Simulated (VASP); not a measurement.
MnSe, 2 atoms in the cell. The structure is cubic, space group Fm-3m (No. 225). The conventional cell has a = 5.246 Å, b = 5.246 Å, c = 5.246 Å, α = 90.00°, β = 90.00°, γ = 90.00°. Around Mn (site symmetry m-3m) lie 6 Se at 2.62 Å. Around Se (site symmetry m-3m) lie 6 Mn at 2.62 Å. 

* Program: VASP 6.6.1
* Task: single point
* Functional: RPBE
* Potentials or basis: VASP PAW PBE potentials, release 64 (Mn_pv, Se)
* Cutoff: 520 eV
* k mesh: 14 × 14 × 14
* Occupations: gaussian, width 0.1 eV
* Spin: collinear spin, typed start
* Starting moments: [4.6, 0.11] μB
* Dipole correction: no
* Further INCAR settings: ALGO = Fast; EDIFF = 1e-07; NBANDS = 20

Potentials or basis: VASP PAW PBE potentials, release 64 (Mn_pv, Se).

Run with:

```bash
$ cat potpaw_PBE.64/Mn_pv/POTCAR potpaw_PBE.64/Se/POTCAR > POTCAR
$ mpirun -np 1 vasp_std > vasp.out
```

Hardware: 1 thread of Intel(R) Xeon(R) Platinum 8259CL CPU @ 2.50GHz (Skylake/Cascade Lake), with other jobs on the host.

Problem. How long does it take, and how much memory?

Solution. It took 2.5 min on 1 thread of Intel(R) Xeon(R) Platinum 8259CL CPU @ 2.50GHz (Skylake/Cascade Lake), on a shared host, peak memory 0.25 GiB. Counts: scf iterations 16, k points 104.
